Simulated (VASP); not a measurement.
# LuPd (Pm-3m) in VASP: a series of runs, part 2 of 2

VASP 6.6.1. Earlier steps stand in the parts before.

## 3. Single point, r2SCAN

This run uses another cell than the first one, of 20.35 Å³/atom.

POSCAR reads:

```
LuPd
1.0
    3.4398257200      0.0000000000      0.0000000000
    0.0000000000      3.4398257200      0.0000000000
    0.0000000000      0.0000000000      3.4398257200
Lu Pd
1 1
Direct
    0.0000000000      0.0000000000      0.0000000000
    0.5000000000      0.5000000000      0.5000000000
```

INCAR.step1 reads:

```
PREC = Accurate
ENCUT = 520
ISMEAR = -1
SIGMA = 0.1
LREAL = F
LASPH = T
NELM = 80
NBANDS = 24
GGA = PE
ALGO = Normal
EDIFF = 1E-4
LWAVE = T
LCHARG = F
```

INCAR.step2 reads:

```
PREC = Accurate
ENCUT = 520
EDIFF = 1E-6
ISMEAR = -1
SIGMA = 0.1
LREAL = F
LASPH = T
NELM = 80
ALGO = Normal
ISIF = 2
LWAVE = F
LCHARG = T
METAGGA = R2SCAN
LMIXTAU = T
LELF = T
LVHAR = T
NBANDS = 24
ISTART = 1
```

KPOINTS reads:

```
Automatic mesh
0
Gamma
  10 10 10
```

Potentials or basis: VASP PAW PBE potentials, release 64 (Lu, Pd).

On the command line:

```
$ cat potpaw_PBE.64/Lu/POTCAR potpaw_PBE.64/Pd/POTCAR > POTCAR
$ cp INCAR.step1 INCAR
$ mpirun -np 1 vasp_std > vasp.out
$ cp INCAR.step2 INCAR
$ mpirun -np 1 vasp_std > vasp.out
```

Wall time 1.9 min (1 thread of Intel Xeon Platinum 8559C (Emerald Rapids), shared host); peak memory 0.21 GiB.

The run converged. Its results:

```
Free energy            : -62.9264 eV
Pressure               : -1.5 GPa
Band gap on the k mesh : zero (an odd number of electrons rules out a gap without spin polarisation)
```

Levels at points of the mesh, in eV from the Fermi level:
```
           k point  band 14  band 15  band 16  band 17  band 18  band 19  band 20  band 21
(0.00, 0.00, 0.00)    -4.65    -2.98    -2.98    -2.98     1.89     1.89     6.01     6.01
(0.50, 0.00, 0.00)    -3.67    -3.14    -3.14    -2.69    -0.98     0.66     2.45     2.45
(0.50, 0.50, 0.00)    -3.69    -3.69    -2.17    -0.80     0.75     0.75     2.31     5.10
(0.50, 0.50, 0.50)    -3.82    -2.13    -2.13    -1.20    -1.20    -1.20     4.52     7.19
```

Caveat: the PAW data sets were made with another functional, which shifts forces and pressure a little; spin-orbit coupling is left out, which moves the levels of the heavy elements.

## 4. Single point, r2SCAN

This run uses another cell than the first one, of 20.75 Å³/atom.

POSCAR reads:

```
LuPd
1.0
    3.4621628700      0.0000000000      0.0000000000
    0.0000000000      3.4621628700      0.0000000000
    0.0000000000      0.0000000000      3.4621628700
Lu Pd
1 1
Direct
    0.0000000000      0.0000000000      0.0000000000
    0.5000000000      0.5000000000      0.5000000000
```

INCAR.step1 reads:

```
SYSTEM = LuPd
PREC = Accurate ; ENCUT = 520
ISMEAR = -1 ; SIGMA = 0.1
LREAL = .FALSE. ; LASPH = .TRUE.
NELM = 80 ; NBANDS = 24
GGA = PE ; ALGO = Normal
EDIFF = 1E-4 ; LWAVE = .TRUE.
LCHARG = .FALSE.
```

INCAR.step2 reads:

```
SYSTEM = LuPd
PREC = Accurate ; ENCUT = 520
EDIFF = 1E-7 ; ISMEAR = -1
SIGMA = 0.1 ; LREAL = .FALSE.
LASPH = .TRUE. ; NELM = 80
ALGO = Normal ; ISIF = 2
LWAVE = .FALSE. ; LCHARG = .FALSE.
METAGGA = R2SCAN ; LMIXTAU = .TRUE.
NBANDS = 24 ; ISTART = 1
```

KPOINTS reads:

```
Automatic mesh
0
G
  10 10 10
  0 0 0
```

On the command line:

```
$ cat potpaw_PBE.64/Lu/POTCAR potpaw_PBE.64/Pd/POTCAR > POTCAR
$ cp INCAR.step1 INCAR
$ mpirun -np 1 vasp_std > vasp.out
$ cp INCAR.step2 INCAR
$ mpirun -np 1 vasp_std > vasp.out
```

Run time: 2.3 min. Hardware: 1 thread of Intel Xeon Platinum 8559C (Emerald Rapids), shared host; peak memory 0.22 GiB.

The run converged. Its results:

```
Free energy            : -62.9160 eV
Pressure               : -3.3 GPa
Band gap on the k mesh : zero (an odd number of electrons rules out a gap without spin polarisation)
```

Levels at points of the mesh, in eV from the Fermi level:
| k point | band 15 | band 16 | band 17 | band 18 | band 19 | band 20 |
| --- | --- | --- | --- | --- | --- | --- |
| (0.00, 0.00, 0.00) | -2.92 | -2.92 | -2.92 | 1.87 | 1.87 | 5.91 |
| (0.50, 0.00, 0.00) | -3.08 | -3.08 | -2.64 | -0.99 | 0.70 | 2.45 |
| (0.50, 0.50, 0.00) | -3.61 | -2.13 | -0.79 | 0.72 | 0.72 | 2.27 |
| (0.50, 0.50, 0.50) | -2.10 | -2.10 | -1.14 | -1.14 | -1.14 | 4.43 |

Caveat: the cell stands under tension; the PAW data sets were made with another functional, which shifts forces and pressure a little; spin-orbit coupling is left out, which moves the levels of the heavy elements.

## 5. Single point, r2SCAN

This run uses another cell than the first one, of 21.15 Å³/atom.

POSCAR reads:

```
LuPd
1.0
    3.4842154600      0.0000000000      0.0000000000
    0.0000000000      3.4842154600      0.0000000000
    0.0000000000      0.0000000000      3.4842154600
Lu Pd
1 1
Direct
    0.0000000000      0.0000000000      0.0000000000
    0.5000000000      0.5000000000      0.5000000000
```

INCAR.step1 reads:

```
PREC = Accurate
ENCUT = 520
ISMEAR = -1
SIGMA = 0.1
LREAL = False
LASPH = True
NELM = 80
NBANDS = 24
GGA = PE
ALGO = Normal
EDIFF = 1E-4
LWAVE = True
LCHARG = False
```

INCAR.step2 reads:

```
PREC = Accurate
ENCUT = 520
EDIFF = 1E-7
ISMEAR = -1
SIGMA = 0.1
LREAL = False
LASPH = True
NELM = 80
ALGO = Normal
ISIF = 2
LWAVE = False
LCHARG = False
METAGGA = R2SCAN
LMIXTAU = True
NBANDS = 24
ISTART = 1
```

KPOINTS reads:

```
regular mesh
0
Gamma
  10 10 10
```

On the command line:

```
$ cat potpaw_PBE.64/Lu/POTCAR potpaw_PBE.64/Pd/POTCAR > POTCAR
$ cp INCAR.step1 INCAR
$ mpirun -np 1 vasp_std > vasp.out
$ cp INCAR.step2 INCAR
$ mpirun -np 1 vasp_std > vasp.out
```

Wall time 2.2 min (1 thread of Intel Xeon Platinum 8559C (Emerald Rapids), shared host); peak memory 0.22 GiB.

Results (log left out):

| Item | Value |
| --- | --- |
| Free energy | -62.8966 eV |
| Pressure | -5.0 GPa |
| Band gap on the k mesh | zero (an odd number of electrons rules out a gap without spin polarisation) |

Levels at points of the mesh, in eV from the Fermi level:
```csv
k point,band 15,band 16,band 17,band 18,band 19,band 20
"(0.00, 0.00, 0.00)",-2.86,-2.86,-2.86,1.86,1.86,5.82
"(0.50, 0.00, 0.00)",-3.02,-3.02,-2.59,-1.00,0.73,2.44
"(0.50, 0.50, 0.00)",-3.53,-2.09,-0.78,0.70,0.70,2.23
"(0.50, 0.50, 0.50)",-2.06,-2.06,-1.09,-1.09,-1.09,4.34
```

Caveat: the cell stands under tension; the PAW data sets were made with another functional, which shifts forces and pressure a little; spin-orbit coupling is left out, which moves the levels of the heavy elements.

## 6. Relaxation of cell and atoms, r2SCAN

POSCAR reads:

```
LuPd
1.0
    3.4150000000      0.0000000000      0.0000000000
    0.0000000000      3.4150000000      0.0000000000
    0.0000000000      0.0000000000      3.4150000000
Lu Pd
1 1
Direct
    0.0000000000      0.0000000000      0.0000000000
    0.5000000000      0.5000000000      0.5000000000
```

INCAR.step1 reads:

```
ALGO = Normal
EDIFF = 1E-4
ENCUT = 600
GGA = PE
ISMEAR = -1
LASPH = True
LCHARG = False
LREAL = False
LWAVE = True
NELM = 100
PREC = Accurate
SIGMA = 0.1
```

INCAR.step2 reads:

```
ALGO = Normal
EDIFF = 1E-6
EDIFFG = -0.01
ENCUT = 600
IBRION = 2
ISIF = 3
ISMEAR = -1
ISTART = 1
LASPH = True
LCHARG = False
LMIXTAU = True
LREAL = False
LWAVE = False
METAGGA = R2SCAN
NELM = 100
NSW = 80
PREC = Accurate
SIGMA = 0.1
```

KPOINTS reads:

```
k-points
0
Gamma
  9 9 9
```

Potentials or basis: VASP PAW PBE potentials, release 64 (Lu, Pd).

On the command line:

```
$ cat potpaw_PBE.64/Lu/POTCAR potpaw_PBE.64/Pd/POTCAR > POTCAR
$ cp INCAR.step1 INCAR
$ mpirun -np 1 vasp_std > vasp.out
$ cp INCAR.step2 INCAR
$ mpirun -np 1 vasp_std > vasp.out
```

Run time: 4.3 min. Hardware: 1 thread of Intel Xeon Platinum 8559C (Emerald Rapids), shared host; peak memory 0.2 GiB.

It converged, with:

```
Free energy                           : -62.9516 eV
Relaxed volume                        : 20.05 Å³/atom
Relaxed cell                          : a = 3.423 Å, b = 3.423 Å, c = 3.423 Å, α = 90.00°, β = 90.00°, γ = 90.00°
Space group after relaxing (to 0.1 Å) : Pm-3m (No. 221)
Energy gained by relaxing             : 0.5 meV/atom
Ionic steps                           : 4
Pressure after relaxing               : 0.0 GPa
Band gap on the k mesh                : zero (an odd number of electrons rules out a gap without spin polarisation)
```

Step by step:
```tsv
step	energy change (eV)	largest force (eV/Å)	pressure (GPa)	volume (Å³)
1	0.0000	0.0000	0.65	39.83
2	-0.0008	0.0000	-0.51	40.29
3	-0.0010	0.0000	-0.21	40.18
4	-0.0009	0.0000	0.03	40.09
```

Final structure:
```
Lu Pd
1.0
     3.42256    0.00000    0.00000
     0.00000    3.42256    0.00000
     0.00000    0.00000    3.42256
Lu Pd
1 1
Direct
  0.00000 0.00000 0.00000
  0.50000 0.50000 0.50000
```

Levels at points of the mesh, in eV from the Fermi level:
| k point | band 13 | band 14 | band 15 | band 16 | band 17 | band 18 | band 19 | band 20 | band 21 |
| --- | --- | --- | --- | --- | --- | --- | --- | --- | --- |
| (0.00, 0.00, 0.00) | -4.70 | -4.70 | -2.99 | -2.99 | -2.99 | 1.94 | 1.94 | 6.13 | 6.13 |

Caveat: the PAW data sets were made with another functional, which shifts forces and pressure a little; spin-orbit coupling is left out, which moves the levels of the heavy elements. Zero-point motion and thermal expansion aren't in these numbers.

## 7. The runs side by side

```csv
task,cell,k mesh,cutoff (eV),gap on the mesh (eV),pressure (GPa)
single point,"a = 3.417 Å, 2 atoms",10 × 10 × 10,520,none,0.6
single point,"a = 3.440 Å, 2 atoms",10 × 10 × 10,520,none,-1.5
single point,"a = 3.462 Å, 2 atoms",10 × 10 × 10,520,none,-3.3
single point,"a = 3.484 Å, 2 atoms",10 × 10 × 10,520,none,-5.0
relaxation of cell and atoms,"relaxed from a = 3.415 Å, 2 atoms",9 × 9 × 9,600,none,0.0
```

Alike in all rows: level r2SCAN; potentials or basis VASP PAW PBE potentials, release 64 (Lu, Pd); no spin polarisation; smearing fermi-dirac 0.1 eV.

Caveats: the PAW data sets were made with another functional, which shifts forces and pressure a little; spin-orbit coupling is left out, which moves the levels of the heavy elements; the cell stands under tension (at least some runs).

Total energies depend on the potentials used, so only differences within one code and one set of settings carry meaning.
